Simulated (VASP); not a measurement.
# Re2C (P6_3/mmc) in VASP: notebook

Re2C is run at these levels: PBEsol; tasks: relaxation of shape and atoms at fixed volume, relaxation of cell and atoms.

All numbers are computed with VASP 6.6.1; they aren't measurements. Logs are shortened: lines on timing, memory, paths and dates and some standing lists are left out, and cuts for length are marked.

### 1 The cell of the first run

It takes space group P6_3/mmc (No. 194, hexagonal). The conventional cell has a = 2.774 Å, b = 2.774 Å, c = 9.638 Å, α = 90.00°, β = 90.00°, γ = 120.00°. Re (site symmetry 3m) has 3 C at 2.11 Å and 10 Re at 2.63 to 2.77 Å within 2.8 Å. Within 2.8 Å of C (site symmetry -6m2) lie 6 Re at 2.11 Å and 6 C at 2.77 Å.

### 2 Relaxation of shape and atoms at fixed volume, PBEsol (10.71 Å³/atom)

File INCAR:

```
  PREC = Accurate
  ENCUT = 600
  EDIFF = 1E-7
  ISMEAR = 0
  SIGMA = 0.1
  LREAL = False
  LASPH = True
  NELM = 60
  ALGO = Normal
  ISIF = 4
  LWAVE = False
  LCHARG = False
  GGA = PS
  IBRION = 2
  NSW = 50
  EDIFFG = -0.01
```

File KPOINTS:

```
Automatic mesh
0
Gamma
  12 12 4
```

File POSCAR:

```
Re2C
1.0
    2.7743754637      0.0000000000      0.0000000000
   -1.3871877318      2.4026796312      0.0000000000
    0.0000000000      0.0000000000      9.6383273081
Re C
4 2
Direct
    0.3333333333      0.6666666667      0.6082375132
    0.6666666667      0.3333333333      0.1082375132
    0.6666666667      0.3333333333      0.3917624868
    0.3333333333      0.6666666667      0.8917624868
    0.3333333333      0.6666666667      0.2500000000
    0.6666666667      0.3333333333      0.7500000000
```

Potentials or basis: VASP PAW PBE potentials, release 64 (Re, C).

Launch:

```
cat potpaw_PBE.64/Re/POTCAR potpaw_PBE.64/C/POTCAR > POTCAR
mpirun -np 1 vasp_std > vasp.out
```

OUTCAR:

```text
PREC = Accurate
   ENCUT = 600
   EDIFF = 1E-7
   ISMEAR = 0
   LREAL = False
   LASPH = True
   NELM = 60
   ISIF = 4
   GGA = PS
   IBRION = 2
   NSW = 50
   EDIFFG = -0.01

 ion  position               nearest neighbor table
   1  0.333  0.667  0.608-   6 2.11   6 2.11   6 2.11   3 2.63   3 2.63   3 2.63   4 2.73
   2  0.667  0.333  0.108-   5 2.11   5 2.11   5 2.11   4 2.63   4 2.63   4 2.63   3 2.73
   3  0.667  0.333  0.392-   5 2.11   5 2.11   5 2.11   1 2.63   1 2.63   1 2.63   2 2.73
   4  0.333  0.667  0.892-   6 2.11   6 2.11   6 2.11   2 2.63   2 2.63   2 2.63   1 2.73
   5  0.333  0.667  0.250-   2 2.11   3 2.11   2 2.11   3 2.11   2 2.11   3 2.11
   6  0.667  0.333  0.750-   1 2.11   4 2.11   1 2.11   4 2.11   1 2.11   4 2.11

  LATTYP: Found a hexagonal cell.
 ALAT       =     2.7743754637
 C/A-ratio  =     3.4740529659

  Lattice vectors:

 A1 = (   2.7743754637,   0.0000000000,   0.0000000000)
 A2 = (  -1.3871877318,   2.4026796312,   0.0000000000)
 A3 = (   0.0000000000,   0.0000000000,   9.6383273081)

Analysis of symmetry for initial positions (statically):
=====================================================================
 Subroutine PRICEL returns:
 Original cell was already a primitive cell.

 Routine SETGRP: Setting up the symmetry group for a
 hexagonal supercell.

 Subroutine GETGRP returns: Found 24 space group operations
 (whereof 12 operations were pure point group operations)
 out of a pool of 24 trial point group operations.

The static configuration has the point symmetry D_3d.
 The point group associated with its full space group is D_6h.

Analysis of symmetry for dynamics (positions and initial velocities):
=====================================================================
 Subroutine PRICEL returns:
 Original cell was already a primitive cell.

 Routine SETGRP: Setting up the symmetry group for a
 hexagonal supercell.

 Subroutine GETGRP returns: Found 24 space group operations
 (whereof 12 operations were pure point group operations)
 out of a pool of 24 trial point group operations.

The dynamic configuration has the point symmetry D_3d.
 The point group associated with its full space group is D_6h.

 Subroutine INISYM returns: Found 24 space group operations
 (whereof 12 operations are pure point group operations),
 and found     1 'primitive' translations

----------------------------------------------------------------------------------------

                                     Primitive cell

  volume of cell :      64.2485

  direct lattice vectors                    reciprocal lattice vectors
     2.774375464  0.000000000  0.000000000     0.360441481  0.208100986  0.000000000
    -1.387187732  2.402679631  0.000000000     0.000000000  0.416201972  0.000000000
     0.000000000  0.000000000  9.638327308     0.000000000  0.000000000  0.103752443

  length of vectors
     2.774375464  2.774375464  9.638327308     0.416201972  0.416201972  0.103752443

  position of ions in fractional coordinates (direct lattice)
     0.333333333  0.666666667  0.608237513
     0.666666667  0.333333333  0.108237513
     0.666666667  0.333333333  0.391762487
     0.333333333  0.666666667  0.891762487
     0.333333333  0.666666667  0.250000000
     0.666666667  0.333333333  0.750000000

  ion indices of the primitive-cell ions
   primitive index   ion index
                 1           1
                 2           2
                 3           3
                 4           4
                 5           5
                 6           6

----------------------------------------------------------------------------------------

 KPOINTS: Automatic mesh

Automatic generation of k-mesh.
 Grid dimensions read from file:
 generate k-points for:   12   12    4

 Generating k-lattice:

  Cartesian coordinates                     Fractional coordinates (reciprocal lattice)
     0.030036790  0.017341749  0.000000000     0.083333333  0.000000000  0.000000000
     0.000000000  0.034683498  0.000000000     0.000000000  0.083333333  0.000000000
     0.000000000  0.000000000  0.025938111     0.000000000  0.000000000  0.250000000

  Length of vectors
     0.034683498  0.034683498  0.025938111

  Shift w.r.t. Gamma in fractional coordinates (k-lattice)
     0.000000000  0.000000000  0.000000000

 Subroutine IBZKPT returns following result:
 ===========================================

 Found     57 irreducible k-points:

 Following reciprocal coordinates:
            Coordinates               Weight
  0.000000  0.000000  0.000000      1.000000
  0.083333  0.000000  0.000000      6.000000
  0.166667  0.000000  0.000000      6.000000
  0.250000  0.000000  0.000000      6.000000
  0.333333  0.000000  0.000000      6.000000
  0.416667 -0.000000  0.000000      6.000000
[... 16 lines left out ...]
  0.250000  0.000000  0.250000     12.000000
  0.333333  0.000000  0.250000     12.000000
 [... further k-points ...]
[... 9 lines left out ...]
   PREC   = accura    normal or accurate (medium, high low for compatibility)
   ISTART =      0    job   : 0-new  1-cont  2-samecut
   ICHARG =      2    charge: 1-file 2-atom 10-const
   ISPIN  =      1    spin polarized calculation?
   LNONCOLLINEAR =      F non collinear calculations
   LSORBIT =      F    spin-orbit coupling
   LASPH  =      T    aspherical Exc in radial PAW
   ENCUT  =  600.0 eV  44.10 Ry    6.64 a.u.   5.54  5.54 19.25*2*pi/ulx,y,z
   NELM   =     60;   NELMIN=  2; NELMDL= -5     # of ELM steps
   EDIFF  = 0.1E-06   stopping-criterion for ELM
   LREAL  =      F    real-space projection
   EDIFFG = -.1E-01   stopping-criterion for IOM
   NSW    =     50    number of steps for IOM
   IBRION =      2    ionic relax: 0-MD 1-quasi-New 2-CG
   NFREE  =      1    steps in history (QN), initial steepest desc. (CG)
   ISIF   =      4    stress and relaxation
   ISYM   =      2    0-nonsym 1-usesym 2-fastsym
   POTIM  = 0.5000    time-step for ionic-motion
   TEBEG  =    0.0;   TEEND  =   0.0 temperature during run
   PSTRESS=    0.0 pullay stress
   NELECT =      36.0000    total number of electrons
   NUPDOWN=      -1.0000    fix difference up-down
   EMIN   =  10.00;   EMAX   =-10.00  energy-range for DOS
   EFERMI =   0.00;   METHOD = LEGACY
   ISMEAR =     0;   SIGMA  =   0.10  broadening in eV -4-tet -1-fermi 0-gaus
   EFERMI_NEDOS =   21; number of points for ismear=-14 and -15
   IALGO  =     38    algorithm
   IMIX   =      4    mixing-type and parameters
     AMIX     =   0.40;   BMIX     =  1.00
     AMIX_MAG =   1.60;   BMIX_MAG =  1.00
  volume/ion in A,a.u.               =      10.71        72.26
  Fermi-wavevector in a.u.,A,eV,Ry     =   1.349651  2.550470 24.783790  1.821557
  Thomas-Fermi vector in A             =   2.477220
   LORBIT       =      0    0 simple, 1 ext, 2 COOP (PROOUT), +10 PAW based schemes
   GGA     = PS    functional components
   LHFCALC =     F    Hartree Fock is set to
   AEXX    =    0.0000 exact exchange contribution
   IVDW    =     0    specifies the selected vdW correction
   LEPSILON=     F    determine dielectric tensor
   LRPA    =     F    only Hartree local field effects (RPA)
 conjugate gradient relaxation of ions
 non-spin polarized calculation
 Gauss-broadening in eV      SIGMA  =   0.10
  energy-cutoff  :      600.00
  volume of cell :       64.25
 maximum number of plane-waves:      2187
 NGX is ok and might be reduce to    24
   NGX = 11   NGY = 11   NGZ = 39

--------------------------------------- Ionic step        1  -------------------------------------------

 number of electron      35.9999999 magnetization

 Free energy of the ion-electron system (eV)
  ---------------------------------------------------
  ext. energy  EPLUGINS =         0.00000000
  ---------------------------------------------------
  free energy    TOTEN  =       -72.88694548 eV

  energy without entropy =      -72.88296030  energy(sigma->0) =      -72.88495289

------------------------ aborting loop because EDIFF is reached ----------------------------------------

  FORCE on cell =-STRESS in cart. coord.  units (eV):
  Direction    XX          YY          ZZ          XY          YZ          ZX
  --------------------------------------------------------------------------------------
  -------------------------------------------------------------------------------------
  Total       13.1394267     13.1394267     14.2859310      0.0000000      0.0000000      0.0000000
  in kB      327.6606039    327.6606039    356.2512188      0.0000000      0.0000000      0.0000000
  external PRESSURE =     337.1908089 kB  Pullay stress =       0.0000000 kB
[... 185 lines left out ...]
  energy  without entropy=      -72.8868312559  energy(sigma->0) =      -72.88891853

--------------------------------------- Ionic step        6  -------------------------------------------

 number of electron      35.9999999 magnetization

 Free energy of the ion-electron system (eV)
  ---------------------------------------------------
  ext. energy  EPLUGINS =         0.00000000
  ---------------------------------------------------
  free energy    TOTEN  =       -72.89104155 eV

  energy without entropy =      -72.88686602  energy(sigma->0) =      -72.88895379

 E-fermi :   9.7089     XC(G=0): -14.2724

 val. band max:        9.6753216249   @ k =   0.2500   0.2500   0.2500
 cond. band min:       9.7840925786   @ k =   0.2500   0.0000   0.5000
 fundamental gap:      0.1087709537
 Fermi energy:         9.7088518036

 k-point     1 :       0.0000    0.0000    0.0000
  band No.  band energies     occupation
      1      -5.4682      2.00000
      2      -4.6896      2.00000
      3      -0.5739      2.00000
      4       0.6748      2.00000
      5       3.0560      2.00000
      6       3.9122      2.00000
[... 574 lines left out ...]
      6       2.5831      2.00000
[... 14 lines left out ...]
     21      11.6438      0.00000
     22      11.7349      0.00000

 [... further k-points ...]

------------------------ aborting loop because EDIFF is reached ----------------------------------------

  FORCE on cell =-STRESS in cart. coord.  units (eV):
  Direction    XX          YY          ZZ          XY          YZ          ZX
  --------------------------------------------------------------------------------------
  -------------------------------------------------------------------------------------
  Total       13.3902885     13.3902885     13.3933661      0.0000000      0.0000000     -0.0000000
  in kB      333.9163960    333.9163960    333.9931417      0.0000000      0.0000000     -0.0000000
  external PRESSURE =     333.9419779 kB  Pullay stress =       0.0000000 kB
[... 21 lines left out ...]
  FREE ENERGIE OF THE ION-ELECTRON SYSTEM (eV)
  ---------------------------------------------------
  free  energy   TOTEN  =       -72.8910415495 eV

  energy  without entropy=      -72.8868660222  energy(sigma->0) =      -72.88895379

 reached required accuracy - stopping structural energy minimisation
```

Wall time 3.3 min (1 thread of Intel Xeon 6975P-C (Granite Rapids), shared host); peak memory 0.25 GiB.

What came out:

| Quantity | Value |
| --- | --- |
| Free energy | -72.8910 eV |
| Energy gained by relaxing | 0.7 meV/atom |
| Ionic steps | 6 |
| Pressure after relaxing | 33.4 GPa |
| Largest force after relaxing | 0.003 eV/Å |
| Band gap on the k mesh | zero (bands 18 and 19 overlap by 3.67 eV) |

Forces in eV/Å, atoms in the order of the input:
```
Re   0.000  0.000 -0.003
Re   0.000  0.000 -0.003
Re   0.000  0.000  0.003
Re   0.000  0.000  0.003
C    0.000  0.000  0.000
C    0.000  0.000  0.000
```

Step by step:
```csv
step,energy change (eV),largest force (eV/Å),pressure (GPa),volume (Å³)
1,0.0000,0.3250,33.72,64.25
2,0.0179,0.7789,32.85,64.25
3,-0.0041,0.0156,33.40,64.25
4,-0.0041,0.0080,33.41,64.25
5,-0.0041,0.0195,33.38,64.25
6,-0.0041,0.0031,33.39,64.25
```

Final structure:
```
Re C
1.0
     2.77152    0.00000    0.00000
    -1.38576    2.40021    0.00000
     0.00000    0.00000    9.65819
Re C
4 2
Direct
  0.33333 0.66667 0.60778
  0.66667 0.33333 0.10778
  0.66667 0.33333 0.39222
  0.33333 0.66667 0.89222
  0.33333 0.66667 0.25000
  0.66667 0.33333 0.75000
```

Caveat: the PAW data sets were made with another functional, which shifts forces and pressure a little; spin-orbit coupling is left out, which moves the levels of the heavy elements.

### 3 Relaxation of shape and atoms at fixed volume, PBEsol (11.05 Å³/atom)

This run uses another cell than the first one, of 11.05 Å³/atom.

File INCAR:

```
SYSTEM = Re2C
PREC = Accurate
ENCUT = 600
EDIFF = 1E-7
ISMEAR = 0
SIGMA = 0.1
LREAL = .FALSE.
LASPH = .TRUE.
NELM = 100
ALGO = Normal
ISIF = 4
LWAVE = .FALSE.
LCHARG = .FALSE.
GGA = PS
IBRION = 2
NSW = 50
EDIFFG = -0.01
```

File KPOINTS:

```
regular mesh
0
G
  12 12 4
  0 0 0
```

File POSCAR:

```
Re2C
1.0
    2.8061787689      0.0000000000      0.0000000000
   -1.4030893844      2.4302221015      0.0000000000
    0.0000000000      0.0000000000      9.7217702188
Re C
4 2
Direct
    0.3333333333      0.6666666667      0.6083709078
    0.6666666667      0.3333333333      0.1083709078
    0.6666666667      0.3333333333      0.3916290922
    0.3333333333      0.6666666667      0.8916290922
    0.3333333333      0.6666666667      0.2500000000
    0.6666666667      0.3333333333      0.7500000000
```

Potentials or basis: VASP PAW PBE potentials, release 64 (Re, C).

Launch:

```
cat potpaw_PBE.64/Re/POTCAR potpaw_PBE.64/C/POTCAR > POTCAR
mpirun -np 1 vasp_std > vasp.out
```

Run time: 2.6 min. Hardware: 1 thread of Intel Xeon 6975P-C (Granite Rapids), shared host; peak memory 0.25 GiB.

The run converged. Its results:

```
Free energy                  : -73.2071 eV
Energy gained by relaxing    : 0.6 meV/atom
Ionic steps                  : 3
Pressure after relaxing      : 16.3 GPa
Largest force after relaxing : 0.009 eV/Å
Band gap on the k mesh       : zero (bands 18 and 19 overlap by 3.50 eV)
```

Forces on the atoms (eV/Å):
```
Re   0.000  0.000  0.009
Re   0.000  0.000  0.009
Re   0.000  0.000 -0.009
Re   0.000  0.000 -0.009
C    0.000  0.000  0.000
C    0.000  0.000  0.000
```

Stress tensor (GPa, compression positive):
```
16.23  0.00  0.00
 0.00 16.23  0.00
 0.00  0.00 16.40
```

The path:
```csv
step,energy change (eV),largest force (eV/Å),pressure (GPa),volume (Å³)
1,0.0000,0.2908,16.59,66.30
2,0.0120,0.6128,15.79,66.30
3,-0.0037,0.0088,16.29,66.30
```

Final structure:
```yaml
crystal:
  lattice:
    - [2.80355, 0.00000, 0.00000]
    - [-1.40177, 2.42794, 0.00000]
    - [0.00000, 0.00000, 9.74003]
  atoms:
    - { symbol: Re, position: [0.33333, 0.66667, 0.60790] }
    - { symbol: Re, position: [0.66667, 0.33333, 0.10790] }
    - { symbol: Re, position: [0.66667, 0.33333, 0.39210] }
    - { symbol: Re, position: [0.33333, 0.66667, 0.89210] }
    - { symbol: C, position: [0.33333, 0.66667, 0.25000] }
    - { symbol: C, position: [0.66667, 0.33333, 0.75000] }
```

Levels at points of the mesh, in eV from the Fermi level:
| k point | band 16 | band 17 | band 18 | band 19 | band 20 | band 21 |
| --- | --- | --- | --- | --- | --- | --- |
| (0.00, 0.00, 0.00) | -2.03 | -2.03 | -1.90 | 0.23 | 0.43 | 0.43 |
| (0.50, 0.00, 0.00) | -1.01 | -0.18 | 1.98 | 2.16 | 2.98 | 3.29 |
| (0.00, 0.00, 0.50) | -2.26 | -1.16 | -1.16 | -1.16 | -1.16 | 0.90 |
| (0.50, 0.00, 0.50) | -0.71 | -0.17 | -0.17 | 2.83 | 2.83 | 3.41 |

Caveat: the PAW data sets were made with another functional, which shifts forces and pressure a little; spin-orbit coupling is left out, which moves the levels of the heavy elements.

### 4 Relaxation of cell and atoms, PBEsol

This run uses another cell than the first one, of 11.61 Å³/atom.

File INCAR:

```
SYSTEM = Re2C
  ALGO = Normal
  EDIFF = 1E-6
  EDIFFG = -0.005
  ENCUT = 600
  GGA = PS
  IBRION = 2
  ISIF = 3
  ISMEAR = 0
  LASPH = .TRUE.
  LCHARG = .FALSE.
  LREAL = .FALSE.
  LWAVE = .FALSE.
  NELM = 80
  NSW = 100
  PREC = Accurate
  SIGMA = 0.1
```

File KPOINTS:

```
k-points
0
G
  12 12 4
  0 0 0
```

File POSCAR:

```
Re2C
1.0
    2.8557741595      0.0000000000      0.0000000000
   -1.4278870797      2.4731729696      0.0000000000
    0.0000000000      0.0000000000      9.8628597200
Re C
4 2
Direct
    0.3333333300      0.6666666700      0.6083498100
    0.6666666700      0.3333333300      0.1083498100
    0.6666666700      0.3333333300      0.3916501900
    0.3333333300      0.6666666700      0.8916501900
    0.3333333300      0.6666666700      0.2500000000
    0.6666666700      0.3333333300      0.7500000000
```

Launch:

```
cat potpaw_PBE.64/Re/POTCAR potpaw_PBE.64/C/POTCAR > POTCAR
mpirun -np 1 vasp_std > vasp.out
```

Run time: 5.7 min. Hardware: 1 thread of Intel Xeon 6975P-C (Granite Rapids), shared host; peak memory 0.26 GiB.

The run converged. Its results:

```
Free energy                           : -73.3238 eV
Relaxed volume                        : 11.44 Å³/atom
Relaxed cell                          : a = 2.839 Å, b = 2.839 Å, c = 9.833 Å, α = 90.00°, β = 90.00°, γ = 120.00°
Space group after relaxing (to 0.1 Å) : P6_3/mmc (No. 194)
Energy gained by relaxing             : 3.5 meV/atom
Ionic steps                           : 9
Pressure after relaxing               : 0.0 GPa
Band gap on the k mesh                : zero (bands 18 and 19 overlap by 3.30 eV)
```

Forces on the atoms (eV/Å):
```
Re   0.000  0.000  0.003
Re   0.000  0.000  0.003
Re   0.000  0.000 -0.003
Re   0.000  0.000 -0.003
C    0.000  0.000  0.000
C    0.000  0.000  0.000
```

Step by step:
```csv
step,energy change (eV),largest force (eV/Å),pressure (GPa),volume (Å³)
1,0.0000,0.0997,-6.16,69.66
2,0.2279,0.0253,24.86,65.25
3,-0.0204,0.0941,-0.01,68.65
4,-0.0204,0.0952,0.07,68.63
5,-0.0204,0.0937,0.21,68.61
6,-0.0197,0.1451,0.00,68.60
7,-0.0212,0.0057,0.15,68.61
8,-0.0211,0.0040,-0.34,68.68
9,-0.0212,0.0030,-0.01,68.63
```

Final structure:
```
CELL_PARAMETERS angstrom
2.83887 0.00000 0.00000
-1.41944 2.45853 0.00000
0.00000 0.00000 9.83263
ATOMIC_POSITIONS crystal
Re 0.33333 0.66667 0.60808
Re 0.66667 0.33333 0.10808
Re 0.66667 0.33333 0.39192
Re 0.33333 0.66667 0.89192
C 0.33333 0.66667 0.25000
C 0.66667 0.33333 0.75000
```

Levels at points of the mesh, in eV from the Fermi level:
| k point | band 14 | band 15 | band 16 | band 17 | band 18 | band 19 | band 20 | band 21 | band 22 |
| --- | --- | --- | --- | --- | --- | --- | --- | --- | --- |
| (0.00, 0.00, 0.00) | -2.02 | -2.02 | -1.92 | -1.92 | -1.85 | 0.31 | 0.40 | 0.40 | 0.54 |
| (0.50, 0.00, 0.00) | -1.64 | -1.46 | -1.00 | -0.18 | 1.86 | 2.05 | 2.79 | 3.09 | 3.27 |
| (0.00, 0.00, 0.50) | -2.15 | -2.15 | -2.15 | -1.11 | -1.11 | -1.11 | -1.11 | 0.95 | 0.95 |
| (0.50, 0.00, 0.50) | -2.61 | -0.69 | -0.69 | -0.16 | -0.16 | 2.66 | 2.66 | 3.20 | 3.20 |

Caveat: the PAW data sets were made with another functional, which shifts forces and pressure a little; spin-orbit coupling is left out, which moves the levels of the heavy elements.

### 5 Summary

| task | cell | gap on the mesh (eV) | pressure (GPa) |
| --- | --- | --- | --- |
| relaxation of shape and atoms at fixed volume | relaxed from a = 2.774, b = 2.774, c = 9.638 Å, angles 90.0, 90.0, 120.0°, 6 atoms, atomic positions A | none | 33.4 |
| relaxation of shape and atoms at fixed volume | relaxed from a = 2.806, b = 2.806, c = 9.722 Å, angles 90.0, 90.0, 120.0°, 6 atoms, atomic positions B | none | 16.3 |
| relaxation of cell and atoms | relaxed from a = 2.856, b = 2.856, c = 9.863 Å, angles 90.0, 90.0, 120.0°, 6 atoms, atomic positions B | none | 0.0 |

Alike in all rows: level PBEsol; potentials or basis VASP PAW PBE potentials, release 64 (Re, C); no spin polarisation; k mesh 12 × 12 × 4; cutoff (eV) 600; smearing gaussian 0.1 eV.

Caveats: the PAW data sets were made with another functional, which shifts forces and pressure a little; spin-orbit coupling is left out, which moves the levels of the heavy elements.

Total energies depend on the potentials used, so only differences within one code and one set of settings carry meaning.

The gap in the log of VASP goes by the Fermi energy; the results here count the filled bands.